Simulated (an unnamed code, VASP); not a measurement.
# Ge (Germanium) in two plane-wave programs, part 5 of 5

Aim: how closely do two programs agree when they are given the same cell, functional and k mesh? Of the first pair: The structure shown is the start of the unnamed-code relaxation below; VASP solves that cell, so the two are compared at the walk's first step.

VASP 6.6.1 and the unnamed code.

So far. Step 6 (VASP: single point, PBEsol, cell relaxed in part, pair …): The run ends at a pressure of 1.24 GPa, with forces up to 8.5e-4 eV/Å.

### 9. VASP: single point, PBEsol, start cell, pair 3

Level of this step: PBEsol; plane waves and PAW (Ge_d) (VASP).

The same cell, functional, mesh and smearing now go to VASP, with its own data sets.

File INCAR:

```
SYSTEM = Ge
PREC = Accurate
ENCUT = 410
EDIFF = 1E-06
NELM = 120
ISMEAR = 0
SIGMA = 0.015
LREAL = .FALSE.
ALGO = Normal
GGA = PS
NBANDS = 20
LORBIT = 11
LWAVE = .FALSE.
LCHARG = .FALSE.
ISIF = 2
ISYM = 2
LASPH = .TRUE.
GGA_COMPAT = .FALSE.
KPAR = 2
```

File POSCAR:

```
Ge
1.0
   -0.0286640000      2.8096800000      2.8484250000
    2.8096800000     -0.0286640000      2.8484250000
    2.7810170000      2.7810170000      0.0000000000
Ge
2
Direct
    0.4993090919      0.4993090919      0.5006400272
    0.7506906448      0.7506906448      0.7493605058
```

File KPOINTS:

```
Points of the shifted mesh
1728
Reciprocal
 0.0416666667  0.0416666667  0.0416666667 1
 0.0416666667  0.0416666667  0.1250000000 1
 0.0416666667  0.0416666667  0.2083333333 1
 0.0416666667  0.0416666667  0.2916666667 1
 0.0416666667  0.0416666667  0.3750000000 1
 0.0416666667  0.0416666667  0.4583333333 1
 0.0416666667  0.0416666667  0.5416666667 1
 0.0416666667  0.0416666667  0.6250000000 1
 0.0416666667  0.0416666667  0.7083333333 1
 0.0416666667  0.0416666667  0.7916666667 1
 0.0416666667  0.0416666667  0.8750000000 1
 0.0416666667  0.0416666667  0.9583333333 1
 0.0416666667  0.1250000000  0.0416666667 1
 0.0416666667  0.1250000000  0.1250000000 1
 0.0416666667  0.1250000000  0.2083333333 1
 0.0416666667  0.1250000000  0.2916666667 1
 0.0416666667  0.1250000000  0.3750000000 1
 0.0416666667  0.1250000000  0.4583333333 1
 0.0416666667  0.1250000000  0.5416666667 1
 0.0416666667  0.1250000000  0.6250000000 1
 0.0416666667  0.1250000000  0.7083333333 1
 0.0416666667  0.1250000000  0.7916666667 1
 0.0416666667  0.1250000000  0.8750000000 1
 0.0416666667  0.1250000000  0.9583333333 1
 0.0416666667  0.2083333333  0.0416666667 1
 0.0416666667  0.2083333333  0.1250000000 1
 0.0416666667  0.2083333333  0.2083333333 1
 0.0416666667  0.2083333333  0.2916666667 1
 0.0416666667  0.2083333333  0.3750000000 1
 0.0416666667  0.2083333333  0.4583333333 1
 0.0416666667  0.2083333333  0.5416666667 1
 0.0416666667  0.2083333333  0.6250000000 1
 0.0416666667  0.2083333333  0.7083333333 1
 0.0416666667  0.2083333333  0.7916666667 1
 0.0416666667  0.2083333333  0.8750000000 1
 0.0416666667  0.2083333333  0.9583333333 1
 0.0416666667  0.2916666667  0.0416666667 1
 0.0416666667  0.2916666667  0.1250000000 1
 0.0416666667  0.2916666667  0.2083333333 1
 0.0416666667  0.2916666667  0.2916666667 1
 0.0416666667  0.2916666667  0.3750000000 1
 0.0416666667  0.2916666667  0.4583333333 1
 0.0416666667  0.2916666667  0.5416666667 1
 0.0416666667  0.2916666667  0.6250000000 1
 0.0416666667  0.2916666667  0.7083333333 1
 0.0416666667  0.2916666667  0.7916666667 1
 0.0416666667  0.2916666667  0.8750000000 1
 0.0416666667  0.2916666667  0.9583333333 1
 0.0416666667  0.3750000000  0.0416666667 1
 0.0416666667  0.3750000000  0.1250000000 1
 0.0416666667  0.3750000000  0.2083333333 1
 0.0416666667  0.3750000000  0.2916666667 1
 0.0416666667  0.3750000000  0.3750000000 1
 0.0416666667  0.3750000000  0.4583333333 1
 0.0416666667  0.3750000000  0.5416666667 1
 0.0416666667  0.3750000000  0.6250000000 1
 0.0416666667  0.3750000000  0.7083333333 1
 0.0416666667  0.3750000000  0.7916666667 1
 0.0416666667  0.3750000000  0.8750000000 1
 0.0416666667  0.3750000000  0.9583333333 1
 0.0416666667  0.4583333333  0.0416666667 1
 0.0416666667  0.4583333333  0.1250000000 1
 0.0416666667  0.4583333333  0.2083333333 1
 0.0416666667  0.4583333333  0.2916666667 1
 0.0416666667  0.4583333333  0.3750000000 1
 0.0416666667  0.4583333333  0.4583333333 1
 0.0416666667  0.4583333333  0.5416666667 1
 0.0416666667  0.4583333333  0.6250000000 1
 0.0416666667  0.4583333333  0.7083333333 1
 0.0416666667  0.4583333333  0.7916666667 1
 0.0416666667  0.4583333333  0.8750000000 1
 0.0416666667  0.4583333333  0.9583333333 1
 0.0416666667  0.5416666667  0.0416666667 1
 0.0416666667  0.5416666667  0.1250000000 1
 0.0416666667  0.5416666667  0.2083333333 1
 0.0416666667  0.5416666667  0.2916666667 1
 0.0416666667  0.5416666667  0.3750000000 1
 0.0416666667  0.5416666667  0.4583333333 1
 0.0416666667  0.5416666667  0.5416666667 1
 0.0416666667  0.5416666667  0.6250000000 1
 0.0416666667  0.5416666667  0.7083333333 1
 0.0416666667  0.5416666667  0.7916666667 1
 0.0416666667  0.5416666667  0.8750000000 1
 0.0416666667  0.5416666667  0.9583333333 1
 0.0416666667  0.6250000000  0.0416666667 1
 0.0416666667  0.6250000000  0.1250000000 1
 0.0416666667  0.6250000000  0.2083333333 1
 0.0416666667  0.6250000000  0.2916666667 1
 0.0416666667  0.6250000000  0.3750000000 1
 0.0416666667  0.6250000000  0.4583333333 1
 0.0416666667  0.6250000000  0.5416666667 1
 0.0416666667  0.6250000000  0.6250000000 1
 0.0416666667  0.6250000000  0.7083333333 1
 0.0416666667  0.6250000000  0.7916666667 1
 0.0416666667  0.6250000000  0.8750000000 1
 0.0416666667  0.6250000000  0.9583333333 1
 0.0416666667  0.7083333333  0.0416666667 1
 0.0416666667  0.7083333333  0.1250000000 1
 0.0416666667  0.7083333333  0.2083333333 1
 0.0416666667  0.7083333333  0.2916666667 1
 0.0416666667  0.7083333333  0.3750000000 1
 0.0416666667  0.7083333333  0.4583333333 1
 0.0416666667  0.7083333333  0.5416666667 1
 0.0416666667  0.7083333333  0.6250000000 1
 0.0416666667  0.7083333333  0.7083333333 1
 0.0416666667  0.7083333333  0.7916666667 1
 0.0416666667  0.7083333333  0.8750000000 1
 0.0416666667  0.7083333333  0.9583333333 1
 0.0416666667  0.7916666667  0.0416666667 1
 0.0416666667  0.7916666667  0.1250000000 1
 0.0416666667  0.7916666667  0.2083333333 1
 0.0416666667  0.7916666667  0.2916666667 1
[... 1390 lines left out ...]
 0.8750000000  0.4583333333  0.1250000000 1
 0.8750000000  0.4583333333  0.2083333333 1
 0.8750000000  0.4583333333  0.2916666667 1
 0.8750000000  0.4583333333  0.3750000000 1
 0.8750000000  0.4583333333  0.4583333333 1
 0.8750000000  0.4583333333  0.5416666667 1
 0.8750000000  0.4583333333  0.6250000000 1
 0.8750000000  0.4583333333  0.7083333333 1
 0.8750000000  0.4583333333  0.7916666667 1
 0.8750000000  0.4583333333  0.8750000000 1
 0.8750000000  0.4583333333  0.9583333333 1
 0.8750000000  0.5416666667  0.0416666667 1
 0.8750000000  0.5416666667  0.1250000000 1
 0.8750000000  0.5416666667  0.2083333333 1
 0.8750000000  0.5416666667  0.2916666667 1
 0.8750000000  0.5416666667  0.3750000000 1
 0.8750000000  0.5416666667  0.4583333333 1
 0.8750000000  0.5416666667  0.5416666667 1
 0.8750000000  0.5416666667  0.6250000000 1
 0.8750000000  0.5416666667  0.7083333333 1
 0.8750000000  0.5416666667  0.7916666667 1
 0.8750000000  0.5416666667  0.8750000000 1
 0.8750000000  0.5416666667  0.9583333333 1
 0.8750000000  0.6250000000  0.0416666667 1
 0.8750000000  0.6250000000  0.1250000000 1
 0.8750000000  0.6250000000  0.2083333333 1
 0.8750000000  0.6250000000  0.2916666667 1
 0.8750000000  0.6250000000  0.3750000000 1
 0.8750000000  0.6250000000  0.4583333333 1
 0.8750000000  0.6250000000  0.5416666667 1
 0.8750000000  0.6250000000  0.6250000000 1
 0.8750000000  0.6250000000  0.7083333333 1
 0.8750000000  0.6250000000  0.7916666667 1
 0.8750000000  0.6250000000  0.8750000000 1
 0.8750000000  0.6250000000  0.9583333333 1
 0.8750000000  0.7083333333  0.0416666667 1
 0.8750000000  0.7083333333  0.1250000000 1
 0.8750000000  0.7083333333  0.2083333333 1
 0.8750000000  0.7083333333  0.2916666667 1
 0.8750000000  0.7083333333  0.3750000000 1
 0.8750000000  0.7083333333  0.4583333333 1
 0.8750000000  0.7083333333  0.5416666667 1
 0.8750000000  0.7083333333  0.6250000000 1
 0.8750000000  0.7083333333  0.7083333333 1
 0.8750000000  0.7083333333  0.7916666667 1
 0.8750000000  0.7083333333  0.8750000000 1
 0.8750000000  0.7083333333  0.9583333333 1
 0.8750000000  0.7916666667  0.0416666667 1
 0.8750000000  0.7916666667  0.1250000000 1
 0.8750000000  0.7916666667  0.2083333333 1
 0.8750000000  0.7916666667  0.2916666667 1
 0.8750000000  0.7916666667  0.3750000000 1
 0.8750000000  0.7916666667  0.4583333333 1
 0.8750000000  0.7916666667  0.5416666667 1
 0.8750000000  0.7916666667  0.6250000000 1
 0.8750000000  0.7916666667  0.7083333333 1
 0.8750000000  0.7916666667  0.7916666667 1
 0.8750000000  0.7916666667  0.8750000000 1
 0.8750000000  0.7916666667  0.9583333333 1
 0.8750000000  0.8750000000  0.0416666667 1
 0.8750000000  0.8750000000  0.1250000000 1
 0.8750000000  0.8750000000  0.2083333333 1
 0.8750000000  0.8750000000  0.2916666667 1
 0.8750000000  0.8750000000  0.3750000000 1
 0.8750000000  0.8750000000  0.4583333333 1
 0.8750000000  0.8750000000  0.5416666667 1
 0.8750000000  0.8750000000  0.6250000000 1
 0.8750000000  0.8750000000  0.7083333333 1
 0.8750000000  0.8750000000  0.7916666667 1
 0.8750000000  0.8750000000  0.8750000000 1
 0.8750000000  0.8750000000  0.9583333333 1
 0.8750000000  0.9583333333  0.0416666667 1
 0.8750000000  0.9583333333  0.1250000000 1
 0.8750000000  0.9583333333  0.2083333333 1
 0.8750000000  0.9583333333  0.2916666667 1
 0.8750000000  0.9583333333  0.3750000000 1
 0.8750000000  0.9583333333  0.4583333333 1
 0.8750000000  0.9583333333  0.5416666667 1
 0.8750000000  0.9583333333  0.6250000000 1
 0.8750000000  0.9583333333  0.7083333333 1
 0.8750000000  0.9583333333  0.7916666667 1
 0.8750000000  0.9583333333  0.8750000000 1
 0.8750000000  0.9583333333  0.9583333333 1
 0.9583333333  0.0416666667  0.0416666667 1
 0.9583333333  0.0416666667  0.1250000000 1
 0.9583333333  0.0416666667  0.2083333333 1
 0.9583333333  0.0416666667  0.2916666667 1
 0.9583333333  0.0416666667  0.3750000000 1
 0.9583333333  0.0416666667  0.4583333333 1
 0.9583333333  0.0416666667  0.5416666667 1
 0.9583333333  0.0416666667  0.6250000000 1
 0.9583333333  0.0416666667  0.7083333333 1
 0.9583333333  0.0416666667  0.7916666667 1
 0.9583333333  0.0416666667  0.8750000000 1
 0.9583333333  0.0416666667  0.9583333333 1
 0.9583333333  0.1250000000  0.0416666667 1
 0.9583333333  0.1250000000  0.1250000000 1
 0.9583333333  0.1250000000  0.2083333333 1
 0.9583333333  0.1250000000  0.2916666667 1
 0.9583333333  0.1250000000  0.3750000000 1
 0.9583333333  0.1250000000  0.4583333333 1
 0.9583333333  0.1250000000  0.5416666667 1
 0.9583333333  0.1250000000  0.6250000000 1
 0.9583333333  0.1250000000  0.7083333333 1
 0.9583333333  0.1250000000  0.7916666667 1
 0.9583333333  0.1250000000  0.8750000000 1
 0.9583333333  0.1250000000  0.9583333333 1
 0.9583333333  0.2083333333  0.0416666667 1
 0.9583333333  0.2083333333  0.1250000000 1
 0.9583333333  0.2083333333  0.2083333333 1
 0.9583333333  0.2083333333  0.2916666667 1
 0.9583333333  0.2083333333  0.3750000000 1
 0.9583333333  0.2083333333  0.4583333333 1
 0.9583333333  0.2083333333  0.5416666667 1
 0.9583333333  0.2083333333  0.6250000000 1
 0.9583333333  0.2083333333  0.7083333333 1
 0.9583333333  0.2083333333  0.7916666667 1
 0.9583333333  0.2083333333  0.8750000000 1
 0.9583333333  0.2083333333  0.9583333333 1
 0.9583333333  0.2916666667  0.0416666667 1
 0.9583333333  0.2916666667  0.1250000000 1
 0.9583333333  0.2916666667  0.2083333333 1
 0.9583333333  0.2916666667  0.2916666667 1
 0.9583333333  0.2916666667  0.3750000000 1
 0.9583333333  0.2916666667  0.4583333333 1
 0.9583333333  0.2916666667  0.5416666667 1
 0.9583333333  0.2916666667  0.6250000000 1
 0.9583333333  0.2916666667  0.7083333333 1
 0.9583333333  0.2916666667  0.7916666667 1
 0.9583333333  0.2916666667  0.8750000000 1
 0.9583333333  0.2916666667  0.9583333333 1
 0.9583333333  0.3750000000  0.0416666667 1
 0.9583333333  0.3750000000  0.1250000000 1
 0.9583333333  0.3750000000  0.2083333333 1
 0.9583333333  0.3750000000  0.2916666667 1
 0.9583333333  0.3750000000  0.3750000000 1
 0.9583333333  0.3750000000  0.4583333333 1
 0.9583333333  0.3750000000  0.5416666667 1
 0.9583333333  0.3750000000  0.6250000000 1
 0.9583333333  0.3750000000  0.7083333333 1
 0.9583333333  0.3750000000  0.7916666667 1
 0.9583333333  0.3750000000  0.8750000000 1
 0.9583333333  0.3750000000  0.9583333333 1
 0.9583333333  0.4583333333  0.0416666667 1
 0.9583333333  0.4583333333  0.1250000000 1
 0.9583333333  0.4583333333  0.2083333333 1
 0.9583333333  0.4583333333  0.2916666667 1
 0.9583333333  0.4583333333  0.3750000000 1
 0.9583333333  0.4583333333  0.4583333333 1
 0.9583333333  0.4583333333  0.5416666667 1
 0.9583333333  0.4583333333  0.6250000000 1
 0.9583333333  0.4583333333  0.7083333333 1
 0.9583333333  0.4583333333  0.7916666667 1
 0.9583333333  0.4583333333  0.8750000000 1
 0.9583333333  0.4583333333  0.9583333333 1
 0.9583333333  0.5416666667  0.0416666667 1
 0.9583333333  0.5416666667  0.1250000000 1
 0.9583333333  0.5416666667  0.2083333333 1
 0.9583333333  0.5416666667  0.2916666667 1
 0.9583333333  0.5416666667  0.3750000000 1
 0.9583333333  0.5416666667  0.4583333333 1
 0.9583333333  0.5416666667  0.5416666667 1
 0.9583333333  0.5416666667  0.6250000000 1
 0.9583333333  0.5416666667  0.7083333333 1
 0.9583333333  0.5416666667  0.7916666667 1
 0.9583333333  0.5416666667  0.8750000000 1
 0.9583333333  0.5416666667  0.9583333333 1
 0.9583333333  0.6250000000  0.0416666667 1
 0.9583333333  0.6250000000  0.1250000000 1
 0.9583333333  0.6250000000  0.2083333333 1
 0.9583333333  0.6250000000  0.2916666667 1
 0.9583333333  0.6250000000  0.3750000000 1
 0.9583333333  0.6250000000  0.4583333333 1
 0.9583333333  0.6250000000  0.5416666667 1
 0.9583333333  0.6250000000  0.6250000000 1
 0.9583333333  0.6250000000  0.7083333333 1
 0.9583333333  0.6250000000  0.7916666667 1
 0.9583333333  0.6250000000  0.8750000000 1
 0.9583333333  0.6250000000  0.9583333333 1
 0.9583333333  0.7083333333  0.0416666667 1
 0.9583333333  0.7083333333  0.1250000000 1
 0.9583333333  0.7083333333  0.2083333333 1
 0.9583333333  0.7083333333  0.2916666667 1
 0.9583333333  0.7083333333  0.3750000000 1
 0.9583333333  0.7083333333  0.4583333333 1
 0.9583333333  0.7083333333  0.5416666667 1
 0.9583333333  0.7083333333  0.6250000000 1
 0.9583333333  0.7083333333  0.7083333333 1
 0.9583333333  0.7083333333  0.7916666667 1
 0.9583333333  0.7083333333  0.8750000000 1
 0.9583333333  0.7083333333  0.9583333333 1
 0.9583333333  0.7916666667  0.0416666667 1
 0.9583333333  0.7916666667  0.1250000000 1
 0.9583333333  0.7916666667  0.2083333333 1
 0.9583333333  0.7916666667  0.2916666667 1
 0.9583333333  0.7916666667  0.3750000000 1
 0.9583333333  0.7916666667  0.4583333333 1
 0.9583333333  0.7916666667  0.5416666667 1
 0.9583333333  0.7916666667  0.6250000000 1
 0.9583333333  0.7916666667  0.7083333333 1
 0.9583333333  0.7916666667  0.7916666667 1
 0.9583333333  0.7916666667  0.8750000000 1
 0.9583333333  0.7916666667  0.9583333333 1
 0.9583333333  0.8750000000  0.0416666667 1
 0.9583333333  0.8750000000  0.1250000000 1
 0.9583333333  0.8750000000  0.2083333333 1
 0.9583333333  0.8750000000  0.2916666667 1
 0.9583333333  0.8750000000  0.3750000000 1
 0.9583333333  0.8750000000  0.4583333333 1
 0.9583333333  0.8750000000  0.5416666667 1
 0.9583333333  0.8750000000  0.6250000000 1
 0.9583333333  0.8750000000  0.7083333333 1
 0.9583333333  0.8750000000  0.7916666667 1
 0.9583333333  0.8750000000  0.8750000000 1
 0.9583333333  0.8750000000  0.9583333333 1
 0.9583333333  0.9583333333  0.0416666667 1
 0.9583333333  0.9583333333  0.1250000000 1
 0.9583333333  0.9583333333  0.2083333333 1
 0.9583333333  0.9583333333  0.2916666667 1
 0.9583333333  0.9583333333  0.3750000000 1
 0.9583333333  0.9583333333  0.4583333333 1
 0.9583333333  0.9583333333  0.5416666667 1
 0.9583333333  0.9583333333  0.6250000000 1
 0.9583333333  0.9583333333  0.7083333333 1
 0.9583333333  0.9583333333  0.7916666667 1
 0.9583333333  0.9583333333  0.8750000000 1
 0.9583333333  0.9583333333  0.9583333333 1
```

The projector-augmented-wave data sets are Ge_d (PBE family, release 64).

Command:

```console
$ mpirun -np 2 vasp_std
```

Numbers of over 12 decimals in the logs are rounded to 6 here.

The log of the run:

```text
[... set-up lines as in an earlier step ...]
 entering main loop
       N       E                     dE             d eps       ncg     rms          rms(c)
DAV:   1     0.170160358524E+03    0.17016E+03   -0.13243E+04 74624   0.340E+03
DAV:   2     0.133811606961E+02   -0.15678E+03   -0.15276E+03 69348   0.534E+02
DAV:   3    -0.932430672318E+01   -0.22705E+02   -0.22566E+02 78248   0.136E+02
DAV:   4    -0.100098408246E+02   -0.68553E+00   -0.68514E+00 77544   0.283E+01
[...]
DAV:  10    -0.986683350757E+01   -0.11354E-04   -0.18179E-05 80072   0.367E-02    0.537E-03
DAV:  11    -0.986683455196E+01   -0.10444E-05   -0.31131E-06 76316   0.215E-02    0.112E-03
DAV:  12    -0.986683434520E+01    0.20676E-06   -0.57556E-07 44436   0.143E-02
   1 F= -.98668343E+01 E0= -.98668343E+01  d E =-.398802E-12
```

From OUTCAR (step 9):

```text
  Total        0.3038150      0.3038150      0.0126318      0.4291550     -0.0019565     -0.0019566
  in kB       10.8247122     10.8247122      0.4500619     15.2904878     -0.0697102     -0.0697122
  external PRESSURE =       7.3664954 kB  Pullay stress =       0.0000000 kB

 POSITION                                       TOTAL-FORCE (eV/Angst)
 -----------------------------------------------------------------------------------
      2.78088      2.78088      2.84449         0.000411      0.000411     -0.089599
      4.17167      4.17167      4.27657        -0.000411     -0.000411      0.089599
 -----------------------------------------------------------------------------------
    total drift:                                0.000000      0.000000     -0.000000

  FREE ENERGIE OF THE ION-ELECTRON SYSTEM (eV)
  ---------------------------------------------------
  free  energy   TOTEN  =        -9.8668343452 eV

  energy  without entropy=       -9.8668343452  energy(sigma->0) =       -9.86683435

[... 1 part as in an earlier step ...]

[... 2 further parts left out ...]
[key lines of the parts left out:]
E-fermi :   4.9273
```

The run ends at a pressure of 0.74 GPa, with forces up to 0.090 eV/Å.

### 10. Comparison

Forces (eV/Å; atoms numbered as in POSCAR):

```
atom       unnamed x, y, z          VASP x, y, z
 Ge1  0.000, 0.000, -0.091  0.000, 0.000, -0.090
 Ge2   0.000, 0.000, 0.091   0.000, 0.000, 0.090
```

The forces differ by 0.7 meV/Å r.m.s., which is 1.4 % of the r.m.s. force of 0.052 eV/Å (both taken over all components).

### 11. Results

```json
{"r.m.s. force difference (single point, PBEsol, start cell, pair 1)": "1.3 meV/Å", "difference in gap on the k mesh (single point, PBEsol, cell relaxed in part, pair 2)": "-0.0041 eV", "r.m.s. force difference (single point, PBEsol, start cell, pair 3)": "0.72 meV/Å"}
```

What this shows: The r.m.s. force difference is 1.3 meV/Å (single point, PBEsol, start cell, pair 1), within the 12 meV/Å picked in this series as the mark of a large difference. 9 further pairs of this series are not shown here. How closely two codes agree says nothing of how well the functional describes the real material.

[Lines on the potential files, build, host, timing and source positions are cut from VASP's logs without a mark.]

[Logs are printed without paths, hosts, clocks, repeated set-up lines and the standing remarks that a program may print on its own settings, such as how far it seeks lower states.]

[Hosts, paths, dates, database ids (printed as entryN), source tags and the programs' standing remarks are cut or masked in the printed files.]

[VASP runs that did not converge can be left out without a line of their own.]
